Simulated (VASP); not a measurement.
# CrTe2 (P-3m1) in VASP: notebook

CrTe2 is run at these levels: r2SCAN; tasks: single point.

All numbers are computed with VASP 6.6.1; they aren't measurements. Logs are shortened: lines on timing, memory, paths and dates and some standing lists are left out, and cuts for length are marked.

### Step 1. The cell of the first run

The structure is trigonal, space group P-3m1 (No. 164). Conventional cell: a = 3.660 Å, b = 3.660 Å, c = 5.873 Å, α = 90.00°, β = 90.00°, γ = 120.00°. Within 3.4 Å of Cr (site symmetry -3m) lie 6 Te at 2.57 Å. Te (site symmetry 3m) has 3 Cr at 2.57 Å within 3.4 Å.

### Step 2. Single point, r2SCAN, collinear spin

The input, POSCAR:

```
CrTe2
1.0
    3.6595431017      0.0000000000      0.0000000000
   -1.8297715509      3.1692572924      0.0000000000
    0.0000000000      0.0000000000      5.8726398427
Cr Te
1 2
Direct
    0.0000000000      0.0000000000      0.5000000000
    0.3333333300      0.6666666700      0.2521245300
    0.6666666700      0.3333333300      0.7478754700
```

The input, INCAR.step1:

```
SYSTEM = CrTe2
PREC = Accurate
ENCUT = 520
ISMEAR = 0
SIGMA = 0.05
LREAL = .False.
LASPH = .True.
NELM = 150
ISPIN = 2
MAGMOM = 2.97 -0.22 -0.22
LMAXMIX = 4
NBANDS = 23
GGA = PE
ALGO = Normal
EDIFF = 1E-4
LWAVE = .True.
LCHARG = .False.
```

The input, INCAR.step2:

```
SYSTEM = CrTe2
PREC = Accurate
ENCUT = 520
EDIFF = 1E-6
ISMEAR = 0
SIGMA = 0.05
LREAL = .False.
LASPH = .True.
NELM = 150
ALGO = Normal
ISIF = 2
LWAVE = .False.
LCHARG = .False.
ISPIN = 2
MAGMOM = 2.97 -0.22 -0.22
LORBIT = 11
LMAXMIX = 4
METAGGA = R2SCAN
LMIXTAU = .True.
NBANDS = 23
ISTART = 1
```

The input, KPOINTS:

```
regular mesh
0
Gamma
  9 9 6
  0 0 0
```

Potentials or basis: VASP PAW PBE potentials, release 64 (Cr_pv, Te).

On the command line:

```bash
$ cat potpaw_PBE.64/Cr_pv/POTCAR potpaw_PBE.64/Te/POTCAR > POTCAR
$ cp INCAR.step1 INCAR
$ mpirun -np 1 vasp_std > vasp.out
$ cp INCAR.step2 INCAR
$ mpirun -np 1 vasp_std > vasp.out
```

OUTCAR:

```text
SYSTEM = CrTe2
   PREC = Accurate
   ENCUT = 520
   EDIFF = 1E-6
   ISMEAR = 0
   LREAL = .False.
   LASPH = .True.
   NELM = 150
   ISIF = 2
   ISPIN = 2
   LORBIT = 11
   METAGGA = R2SCAN
   ISTART = 1

 ion  position               nearest neighbor table
   1  0.000  0.000  0.500-   2 2.57   3 2.57   3 2.57   2 2.57   3 2.57   2 2.57
   2  0.333  0.667  0.252-   1 2.57   1 2.57   1 2.57   3 3.60   3 3.60   3 3.60   3 3.64   3 3.64
                             3 3.64
   3  0.667  0.333  0.748-   1 2.57   1 2.57   1 2.57   2 3.60   2 3.60   2 3.60   2 3.64   2 3.64
                             2 3.64

  LATTYP: Found a hexagonal cell.
 ALAT       =     3.6595431017
 C/A-ratio  =     1.6047467346

  Lattice vectors:

 A1 = (   3.6595431017,   0.0000000000,   0.0000000000)
 A2 = (  -1.8297715509,   3.1692572924,   0.0000000000)
 A3 = (   0.0000000000,   0.0000000000,   5.8726398427)

Analysis of symmetry for initial positions (statically):
=====================================================================
 Subroutine PRICEL returns:
 Original cell was already a primitive cell.

 Routine SETGRP: Setting up the symmetry group for a
 hexagonal supercell.

 Subroutine GETGRP returns: Found 12 space group operations
 (whereof 12 operations were pure point group operations)
 out of a pool of 24 trial point group operations.

The static configuration has the point symmetry D_3d.

Analysis of symmetry for dynamics (positions and initial velocities):
=====================================================================
 Subroutine PRICEL returns:
 Original cell was already a primitive cell.

 Routine SETGRP: Setting up the symmetry group for a
 hexagonal supercell.

 Subroutine GETGRP returns: Found 12 space group operations
 (whereof 12 operations were pure point group operations)
 out of a pool of 24 trial point group operations.

The dynamic configuration has the point symmetry D_3d.

Analysis of structural, dynamic, and magnetic symmetry:
=====================================================================
 Subroutine PRICEL returns:
 Original cell was already a primitive cell.

 Routine SETGRP: Setting up the symmetry group for a
 hexagonal supercell.

 Subroutine GETGRP returns: Found 12 space group operations
 (whereof 12 operations were pure point group operations)
 out of a pool of 24 trial point group operations.

The overall configuration has the point symmetry D_3d.

 Subroutine INISYM returns: Found 12 space group operations
 (whereof 12 operations are pure point group operations),
 and found     1 'primitive' translations

----------------------------------------------------------------------------------------

                                     Primitive cell

  volume of cell :      68.1111

  direct lattice vectors                    reciprocal lattice vectors
     3.659543102  0.000000000  0.000000000     0.273258156  0.157765670  0.000000000
    -1.829771551  3.169257292  0.000000000     0.000000000  0.315531340  0.000000000
     0.000000000  0.000000000  5.872639843     0.000000000  0.000000000  0.170281173

  length of vectors
     3.659543102  3.659543102  5.872639843     0.315531340  0.315531340  0.170281173

  position of ions in fractional coordinates (direct lattice)
     0.000000000  0.000000000  0.500000000
     0.333333330  0.666666670  0.252124530
     0.666666670  0.333333330  0.747875470

  ion indices of the primitive-cell ions
   primitive index   ion index
                 1           1
                 2           2
                 3           3

----------------------------------------------------------------------------------------

 KPOINTS: regular mesh

Automatic generation of k-mesh.
 Grid dimensions read from file:
 generate k-points for:    9    9    6

 Generating k-lattice:

  Cartesian coordinates                     Fractional coordinates (reciprocal lattice)
     0.030362017  0.017529519  0.000000000     0.111111111 -0.000000000  0.000000000
     0.000000000  0.035059038  0.000000000     0.000000000  0.111111111  0.000000000
     0.000000000  0.000000000  0.028380195     0.000000000  0.000000000  0.166666667

  Length of vectors
     0.035059038  0.035059038  0.028380195

  Shift w.r.t. Gamma in fractional coordinates (k-lattice)
     0.000000000  0.000000000  0.000000000

 Subroutine IBZKPT returns following result:
 ===========================================

 Found     62 irreducible k-points:

 Following reciprocal coordinates:
            Coordinates               Weight
  0.000000  0.000000  0.000000      1.000000
  0.111111  0.000000  0.000000      6.000000
  0.222222 -0.000000  0.000000      6.000000
  0.333333  0.000000  0.000000      6.000000
  0.444444 -0.000000  0.000000      6.000000
  0.111111  0.111111  0.000000      6.000000
[... 16 lines left out ...]
  0.222222  0.111111  0.166667     12.000000
 -0.111111  0.333333  0.166667     12.000000
 [... further k-points ...]
   k-points           NKPTS =     62   k-points in BZ     NKDIM =     62   number of bands    NBANDS=     23
   number of dos      NEDOS =    301   number of ions     NIONS =      3
   total plane-waves  NPLWV =  37632
   dimension x,y,z NGX =    28 NGY =   28 NGZ =   48
   dimension x,y,z NGXF=    56 NGYF=   56 NGZF=   96
   ions per type =               1   2
   NGX,Y,Z   is equivalent  to a cutoff of  12.72, 12.72, 13.59 a.u.
   NGXF,Y,Z  is equivalent  to a cutoff of  25.44, 25.44, 27.18 a.u.
 SYSTEM =  CrTe2
   PREC   = accura    normal or accurate (medium, high low for compatibility)
   ISTART =      1    job   : 0-new  1-cont  2-samecut
   ICHARG =      0    charge: 1-file 2-atom 10-const
   ISPIN  =      2    spin polarized calculation?
   LNONCOLLINEAR =      F non collinear calculations
   LSORBIT =      F    spin-orbit coupling
   LASPH  =      T    aspherical Exc in radial PAW
   ENCUT  =  520.0 eV  38.22 Ry    6.18 a.u.   6.80  6.80 10.92*2*pi/ulx,y,z
   NELM   =    150;   NELMIN=  2; NELMDL=  0     # of ELM steps
   EDIFF  = 0.1E-05   stopping-criterion for ELM
   LREAL  =      F    real-space projection
   EDIFFG = 0.1E-04   stopping-criterion for IOM
   NSW    =      0    number of steps for IOM
   IBRION =     -1    ionic relax: 0-MD 1-quasi-New 2-CG
   NFREE  =      0    steps in history (QN), initial steepest desc. (CG)
   ISIF   =      2    stress and relaxation
   ISYM   =      2    0-nonsym 1-usesym 2-fastsym
   POTIM  = 0.5000    time-step for ionic-motion
   TEBEG  =    0.0;   TEEND  =   0.0 temperature during run
   PSTRESS=    0.0 pullay stress
   NELECT =      24.0000    total number of electrons
   NUPDOWN=      -1.0000    fix difference up-down
   EMIN   =  10.00;   EMAX   =-10.00  energy-range for DOS
   EFERMI =   0.00;   METHOD = LEGACY
   ISMEAR =     0;   SIGMA  =   0.05  broadening in eV -4-tet -1-fermi 0-gaus
   EFERMI_NEDOS =   21; number of points for ismear=-14 and -15
   IALGO  =     38    algorithm
   IMIX   =      4    mixing-type and parameters
     AMIX     =   0.40;   BMIX     =  1.00
     AMIX_MAG =   1.60;   BMIX_MAG =  1.00
  volume/ion in A,a.u.               =      22.70       153.21
  Fermi-wavevector in a.u.,A,eV,Ry     =   1.156306  2.185101 18.191573  1.337043
  Thomas-Fermi vector in A             =   2.292927
   LORBIT       =     11    0 simple, 1 ext, 2 COOP (PROOUT), +10 PAW based schemes
   METAGGA = R2SCAN    functional components
   LHFCALC =     F    Hartree Fock is set to
   AEXX    =    0.0000 exact exchange contribution
   IVDW    =     0    specifies the selected vdW correction
   LEPSILON=     F    determine dielectric tensor
   LRPA    =     F    only Hartree local field effects (RPA)
 spin polarized calculation
 Gauss-broadening in eV      SIGMA  =   0.05
  energy-cutoff  :      520.00
  volume of cell :       68.11
 maximum number of plane-waves:      1857
   NGX = 13   NGY = 13   NGZ = 21

 number of electron      23.9999996 magnetization       2.4311990

 Free energy of the ion-electron system (eV)
  ---------------------------------------------------
  ext. energy  EPLUGINS =         0.00000000
  ---------------------------------------------------
  free energy    TOTEN  =       -66.53774083 eV

  energy without entropy =      -66.53626025  energy(sigma->0) =      -66.53700054

 E-fermi :   8.0281     XC(G=0): -11.0832

 val. band max:        8.0267876933   @ k =   0.3333   0.0000   0.3333
 cond. band min:       8.0768807983   @ k =   0.1111   0.1111   0.0000
 fundamental gap:      0.0500931050
 Fermi energy:         8.0281364019

 spin component 1

 k-point     1 :       0.0000    0.0000    0.0000
  band No.  band energies     occupation
      1     -37.6181      1.00000
      2     -37.6181      1.00000
      3     -37.6029      1.00000
      4      -5.7273      1.00000
      5      -3.0792      1.00000
      6       1.8528      1.00000
[... 15 lines left out ...]
     22      18.0976      0.00000
     23      19.2565      0.00000

 k-point     2 :       0.1111    0.0000    0.0000
  band No.  band energies     occupation
      1     -37.6205      1.00000
      2     -37.6186      1.00000
      3     -37.6023      1.00000
      4      -5.5562      1.00000
      5      -3.0055      1.00000
      6       2.0406      1.00000
[... 15 lines left out ...]
     22      17.8070      0.00000
     23      18.0492      0.00000
[... 544 lines left out ...]
     22      17.6281      0.00000
     23      19.1477      0.00000

 k-point    24 :      -0.1111    0.3333    0.1667
  band No.  band energies     occupation
      1     -37.6304      1.00000
      2     -37.6218      1.00000
      3     -37.5998      1.00000
      4      -4.5091      1.00000
      5      -2.8738      1.00000
      6       3.1317      1.00000
[... 15 lines left out ...]
     22      17.3573      0.00000
     23      19.3223      0.00000

 [... further k-points ...]

 spin component 2

 k-point     1 :       0.0000    0.0000    0.0000
  band No.  band energies     occupation
      1     -34.0926      1.00000
      2     -34.0196      1.00000
      3     -34.0195      1.00000
      4      -5.8990      1.00000
      5      -3.3626      1.00000
      6       2.0451      1.00000
[... 15 lines left out ...]
     22      18.9248      0.00000
     23      19.7635      0.00000

 k-point     2 :       0.1111    0.0000    0.0000
  band No.  band energies     occupation
      1     -34.0918      1.00000
      2     -34.0227      1.00000
      3     -34.0202      1.00000
      4      -5.7315      1.00000
      5      -3.2861      1.00000
      6       2.2309      1.00000
[... 15 lines left out ...]
     22      18.1078      0.00000
     23      18.6685      0.00000
[... 544 lines left out ...]
     22      18.1526      0.00000
     23      19.4347      0.00000

 k-point    24 :      -0.1111    0.3333    0.1667
  band No.  band energies     occupation
      1     -34.0883      1.00000
      2     -34.0358      1.00000
      3     -34.0242      1.00000
      4      -4.7103      1.00000
      5      -3.1295      1.00000
      6       3.2856      1.00000
[... 15 lines left out ...]
     22      17.6784      0.00000
     23      19.7976      0.00000

 [... further k-points ...]

------------------------ aborting loop because EDIFF is reached ----------------------------------------

  FORCE on cell =-STRESS in cart. coord.  units (eV):
  Direction    XX          YY          ZZ          XY          YZ          ZX
  --------------------------------------------------------------------------------------
  -------------------------------------------------------------------------------------
  Total        5.9651060      5.9651060      5.6013429     -0.0000000      0.0000000      0.0000000
  in kB      140.3172351    140.3172352    131.7604328     -0.0000000      0.0000000      0.0000000
  external PRESSURE =     137.4649677 kB  Pullay stress =       0.0000000 kB

 VOLUME and BASIS-vectors are now :
 -----------------------------------------------------------------------------
  energy-cutoff  :      520.00
  volume of cell :       68.11
      direct lattice vectors                 reciprocal lattice vectors
     3.659543102  0.000000000  0.000000000     0.273258156  0.157765670  0.000000000
    -1.829771551  3.169257292  0.000000000     0.000000000  0.315531340  0.000000000
     0.000000000  0.000000000  5.872639843     0.000000000  0.000000000  0.170281173

 POSITION                                       TOTAL-FORCE (eV/Angst)
 -----------------------------------------------------------------------------------
      0.00000      0.00000      2.93632         0.000000      0.000000      0.000000
     -0.00000      2.11284      1.48064         0.000000     -0.000000     -1.419082
      1.82977      1.05642      4.39200        -0.000000      0.000000      1.419082
 -----------------------------------------------------------------------------------
    total drift:                               -0.000000     -0.000000      0.000000

  FREE ENERGIE OF THE ION-ELECTRON SYSTEM (eV)
  ---------------------------------------------------
  free  energy   TOTEN  =       -66.5377408323 eV

  energy  without entropy=      -66.5362602519  energy(sigma->0) =      -66.53700054

 total charge

# of ion       s       p       d       tot
------------------------------------------
    1        0.451   6.315   4.269  11.035
    2        1.393   2.068   0.059   3.519
    3        1.393   2.068   0.059   3.519
--------------------------------------------------
tot          3.237  10.450   4.386  18.074

 magnetization (x)

# of ion       s       p       d       tot
------------------------------------------
    1        0.081   0.035   2.694   2.810
    2       -0.008  -0.192   0.009  -0.191
    3       -0.008  -0.192   0.009  -0.191
--------------------------------------------------
tot          0.065  -0.348   2.712   2.429
```

Run time: 20 min. Hardware: 1 thread of Intel Xeon 8259CL, shared host; peak memory 0.33 GiB.

What came out:

```yaml
Free_energy: -66.5377 eV
Pressure: 13.7 GPa
Largest_force: 1.419 eV/Å
Net_moment: 2.43 μB per cell
Site_moments: Cr +2.81; Te -0.19 μB
Valence_electrons_inside_the_program's_atomic_spheres: Cr 11.04; Te 3.52
```

Forces on the atoms (eV/Å):
```
Cr   0.000  0.000  0.000
Te   0.000  0.000 -1.419
Te   0.000  0.000  1.419
```

Stress tensor (GPa, compression positive):
```
14.03  0.00  0.00
 0.00 14.03  0.00
 0.00  0.00 13.18
```

Caveat: the cell stands under pressure; the PAW data sets were made with another functional, which shifts forces and pressure a little; spin-orbit coupling is left out, which moves the levels of the heavy elements; a cell with one magnetic atom can't hold antiferromagnetic order, which such compounds often take.

(Part 1 of 2 ends here.)
